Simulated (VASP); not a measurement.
# RbCuF3 (Pm-3m) in VASP: a series of runs, part 2 of 2

VASP 6.6.1. Earlier steps stand in the parts before.

## Step 4: Single point, PBEsol

This run uses another cell than the first one, of 13.15 Å³/atom, 0.907 times its volume.

The input, INCAR:

```
SYSTEM = RbCuF3
  PREC = Accurate
  ENCUT = 520
  EDIFF = 1E-6
  ISMEAR = -1
  SIGMA = 0.1
  LREAL = .False.
  LASPH = .True.
  NELM = 80
  ALGO = Normal
  ISIF = 2
  LWAVE = .False.
  LCHARG = .True.
  GGA = PS
  LELF = .True.
  LVHAR = .True.
  NBANDS = 28
```

The input, KPOINTS:

```
Automatic mesh
0
Gamma
  6 6 6
  0 0 0
```

The input, POSCAR:

```
RbCuF3
1.0
    4.0357917443      0.0000000000      0.0000000000
    0.0000000000      4.0357917443      0.0000000000
    0.0000000000      0.0000000000      4.0357917443
Rb Cu F
1 1 3
Direct
    0.5000000000      0.5000000000      0.5000000000
    0.0000000000      0.0000000000      0.0000000000
    0.5000000000      0.0000000000      0.0000000000
    0.0000000000      0.0000000000      0.5000000000
    0.0000000000      0.5000000000      0.0000000000
```

Potentials or basis: VASP PAW PBE potentials, release 64 (Rb_sv, Cu, F).

Run with:

```bash
cat potpaw_PBE.64/Rb_sv/POTCAR potpaw_PBE.64/Cu/POTCAR potpaw_PBE.64/F/POTCAR > POTCAR
mpirun -np 1 vasp_std > vasp.out
```

OUTCAR:

```text
SYSTEM = RbCuF3
   PREC = Accurate
   ENCUT = 520
   EDIFF = 1E-6
   ISMEAR = -1
   LREAL = .False.
   LASPH = .True.
   NELM = 80
   ISIF = 2
   GGA = PS

 ion  position               nearest neighbor table
   1  0.500  0.500  0.500-   3 2.85   4 2.85   5 2.85   3 2.85   5 2.85   3 2.85   4 2.85   3 2.85
                             4 2.85   5 2.85   5 2.85   4 2.85   2 3.50   2 3.50   2 3.50   2 3.50
   2  0.000  0.000  0.000-   3 2.02   4 2.02   5 2.02   4 2.02   5 2.02   3 2.02   1 3.50   1 3.50
                             1 3.50   1 3.50   1 3.50   1 3.50   1 3.50   1 3.50
   3  0.500  0.000  0.000-   2 2.02   2 2.02   1 2.85   1 2.85   1 2.85   1 2.85
   4  0.000  0.000  0.500-   2 2.02   2 2.02   1 2.85   1 2.85   1 2.85   1 2.85
   5  0.000  0.500  0.000-   2 2.02   2 2.02   1 2.85   1 2.85   1 2.85   1 2.85

  LATTYP: Found a simple cubic cell.
 ALAT       =     4.0357917443

  Lattice vectors:

 A1 = (   4.0357917443,   0.0000000000,   0.0000000000)
 A2 = (   0.0000000000,   4.0357917443,   0.0000000000)
 A3 = (   0.0000000000,   0.0000000000,   4.0357917443)

Analysis of symmetry for initial positions (statically):
=====================================================================
 Subroutine PRICEL returns:
 Original cell was already a primitive cell.

 Routine SETGRP: Setting up the symmetry group for a
 simple cubic supercell.

 Subroutine GETGRP returns: Found 48 space group operations
 (whereof 48 operations were pure point group operations)
 out of a pool of 48 trial point group operations.

The static configuration has the point symmetry O_h .

Analysis of symmetry for dynamics (positions and initial velocities):
=====================================================================
 Subroutine PRICEL returns:
 Original cell was already a primitive cell.

 Routine SETGRP: Setting up the symmetry group for a
 simple cubic supercell.

 Subroutine GETGRP returns: Found 48 space group operations
[... 123 lines left out ...]
     AMIX     =   0.40;   BMIX     =  1.00
     AMIX_MAG =   1.60;   BMIX_MAG =  1.00
  volume/ion in A,a.u.               =      13.15        88.72
  Fermi-wavevector in a.u.,A,eV,Ry     =   1.398752  2.643258 26.619894  1.956507
  Thomas-Fermi vector in A             =   2.521879
   LORBIT       =      0    0 simple, 1 ext, 2 COOP (PROOUT), +10 PAW based schemes
   GGA     = PS    functional components
   LHFCALC =     F    Hartree Fock is set to
   AEXX    =    0.0000 exact exchange contribution
   IVDW    =     0    specifies the selected vdW correction
   LEPSILON=     F    determine dielectric tensor
   LRPA    =     F    only Hartree local field effects (RPA)
 non-spin polarized calculation
  energy-cutoff  :      520.00
  volume of cell :       65.73
 maximum number of plane-waves:      1800
   NGX = 15   NGY = 15   NGZ = 15

 number of electron      40.9999955 magnetization

 Free energy of the ion-electron system (eV)
  ---------------------------------------------------
  ext. energy  EPLUGINS =         0.00000000
  ---------------------------------------------------
  free energy    TOTEN  =       -21.57568424 eV

  energy without entropy =      -21.51510655  energy(sigma->0) =      -21.54539539

 E-fermi :   1.3641     XC(G=0): -10.5295

 val. band max:        1.1759003061   @ k =   0.5000   0.1667   0.1667
 cond. band min:       1.3838774297   @ k =   0.5000   0.3333   0.3333
 fundamental gap:      0.2079771236
 Fermi energy:         1.3640807930

 k-point     1 :       0.0000    0.0000    0.0000
  band No.  band energies     occupation
      1     -23.0987      2.00000
      2     -21.1148      2.00000
      3     -20.6940      2.00000
      4     -20.6940      2.00000
      5      -7.2367      2.00000
      6      -7.2367      2.00000
[... 609 lines left out ...]
     27      14.2265      0.00000
     28      14.2265      0.00000

------------------------ aborting loop because EDIFF is reached ----------------------------------------

  FORCE on cell =-STRESS in cart. coord.  units (eV):
  Direction    XX          YY          ZZ          XY          YZ          ZX
  --------------------------------------------------------------------------------------
  -------------------------------------------------------------------------------------
  Total        0.6163111      0.6163111      0.6163111      0.0000000      0.0000000     -0.0000000
  in kB       15.0218821     15.0218821     15.0218821      0.0000000      0.0000000     -0.0000000
  external PRESSURE =      15.0218821 kB  Pullay stress =       0.0000000 kB

 VOLUME and BASIS-vectors are now :
 -----------------------------------------------------------------------------
  energy-cutoff  :      520.00
  volume of cell :       65.73
      direct lattice vectors                 reciprocal lattice vectors
     4.035791744  0.000000000  0.000000000     0.247782855  0.000000000  0.000000000
     0.000000000  4.035791744  0.000000000     0.000000000  0.247782855  0.000000000
     0.000000000  0.000000000  4.035791744     0.000000000  0.000000000  0.247782855

 POSITION                                       TOTAL-FORCE (eV/Angst)
 -----------------------------------------------------------------------------------
      2.01790      2.01790      2.01790         0.000000      0.000000      0.000000
      0.00000      0.00000      0.00000         0.000000      0.000000      0.000000
      2.01790      0.00000      0.00000         0.000000      0.000000      0.000000
      0.00000      0.00000      2.01790         0.000000      0.000000      0.000000
      0.00000      2.01790      0.00000         0.000000      0.000000      0.000000
 -----------------------------------------------------------------------------------
    total drift:                                0.000000     -0.000000      0.000000

  FREE ENERGIE OF THE ION-ELECTRON SYSTEM (eV)
  ---------------------------------------------------
  free  energy   TOTEN  =       -21.5756842375 eV

  energy  without entropy=      -21.5151065507  energy(sigma->0) =      -21.54539539
```

stdout:

```text
POSCAR found type information on POSCAR RbCuF
 POSCAR found :  3 types and       5 ions
 scaLAPACK will be used
 -----------------------------------------------------------------------------
|                                                                             |
|                                                                             |
|     You enforced a specific xc type in the INCAR file but a different       |
|     I HOPE YOU KNOW WHAT YOU ARE DOING!                                     |
|                                                                             |
 -----------------------------------------------------------------------------

 LDA part: xc-table for (Slater+PW92), standard interpolation
 POSCAR, INCAR and KPOINTS ok, starting setup
 FFT: planning ... GRIDC
 FFT: planning ... GRID_SOFT
 FFT: planning ... GRID
 WAVECAR not read
 entering main loop
```

It took 72 s on 1 thread of AMD EPYC, shared host; peak memory 0.15 GiB.

What came out:

```
Free energy            : -21.5757 eV
Pressure               : 1.5 GPa
Band gap on the k mesh : none (metal or under the smearing width)
```

Levels at points of the mesh, in eV from the Fermi level:
| k point | band 17 | band 18 | band 19 | band 20 | band 21 | band 22 | band 23 | band 24 |
| --- | --- | --- | --- | --- | --- | --- | --- | --- |
| (0.00, 0.00, 0.00) | -1.94 | -1.94 | -1.94 | -1.60 | -1.60 | 3.67 | 7.34 | 7.34 |
| (0.50, 0.00, 0.00) | -1.93 | -1.60 | -1.29 | -1.29 | -0.60 | 6.66 | 7.56 | 8.48 |
| (0.50, 0.50, 0.00) | -1.31 | -1.31 | -1.22 | -1.13 | 0.56 | 7.47 | 9.28 | 10.08 |
| (0.50, 0.50, 0.50) | -1.05 | -1.05 | -1.05 | 0.56 | 0.56 | 7.40 | 7.40 | 7.40 |

Caveat: the PAW data sets were made with another functional, which shifts forces and pressure a little; an odd number of electrons without spin polarisation forces a metal; a magnetic or distorted state may lie lower; the run has no spin polarisation; semilocal functionals often make such compounds metallic where correlation or magnetic order opens a gap, which also shifts bond lengths. With open d or f shells a metallic result of PBEsol can be an artefact of self-interaction; +U or a hybrid may open a gap.

## Step 5: The runs side by side

```tsv
cell	gap on the mesh (eV)	pressure (GPa)
Pm-3m, 14.5 Å³/atom	none	-5.5
Pm-3m, 12.81 Å³/atom	none	4.0
Pm-3m, 13.15 Å³/atom	none	1.5
```

Alike in all rows: task single point; level PBEsol; potentials or basis VASP PAW PBE potentials, release 64 (Rb_sv, Cu, F); no spin polarisation; k mesh 6 × 6 × 6; cutoff (eV) 520; smearing fermi-dirac 0.1 eV.

Every run on the cell as given and a fine mesh finds a metal.

Caveats: the PAW data sets were made with another functional, which shifts forces and pressure a little; an odd number of electrons without spin polarisation forces a metal; a magnetic or distorted state may lie lower; the run has no spin polarisation; semilocal functionals often make such compounds metallic where correlation or magnetic order opens a gap, which also shifts bond lengths.

Absolute energies hang on the potentials; compare differences alone.
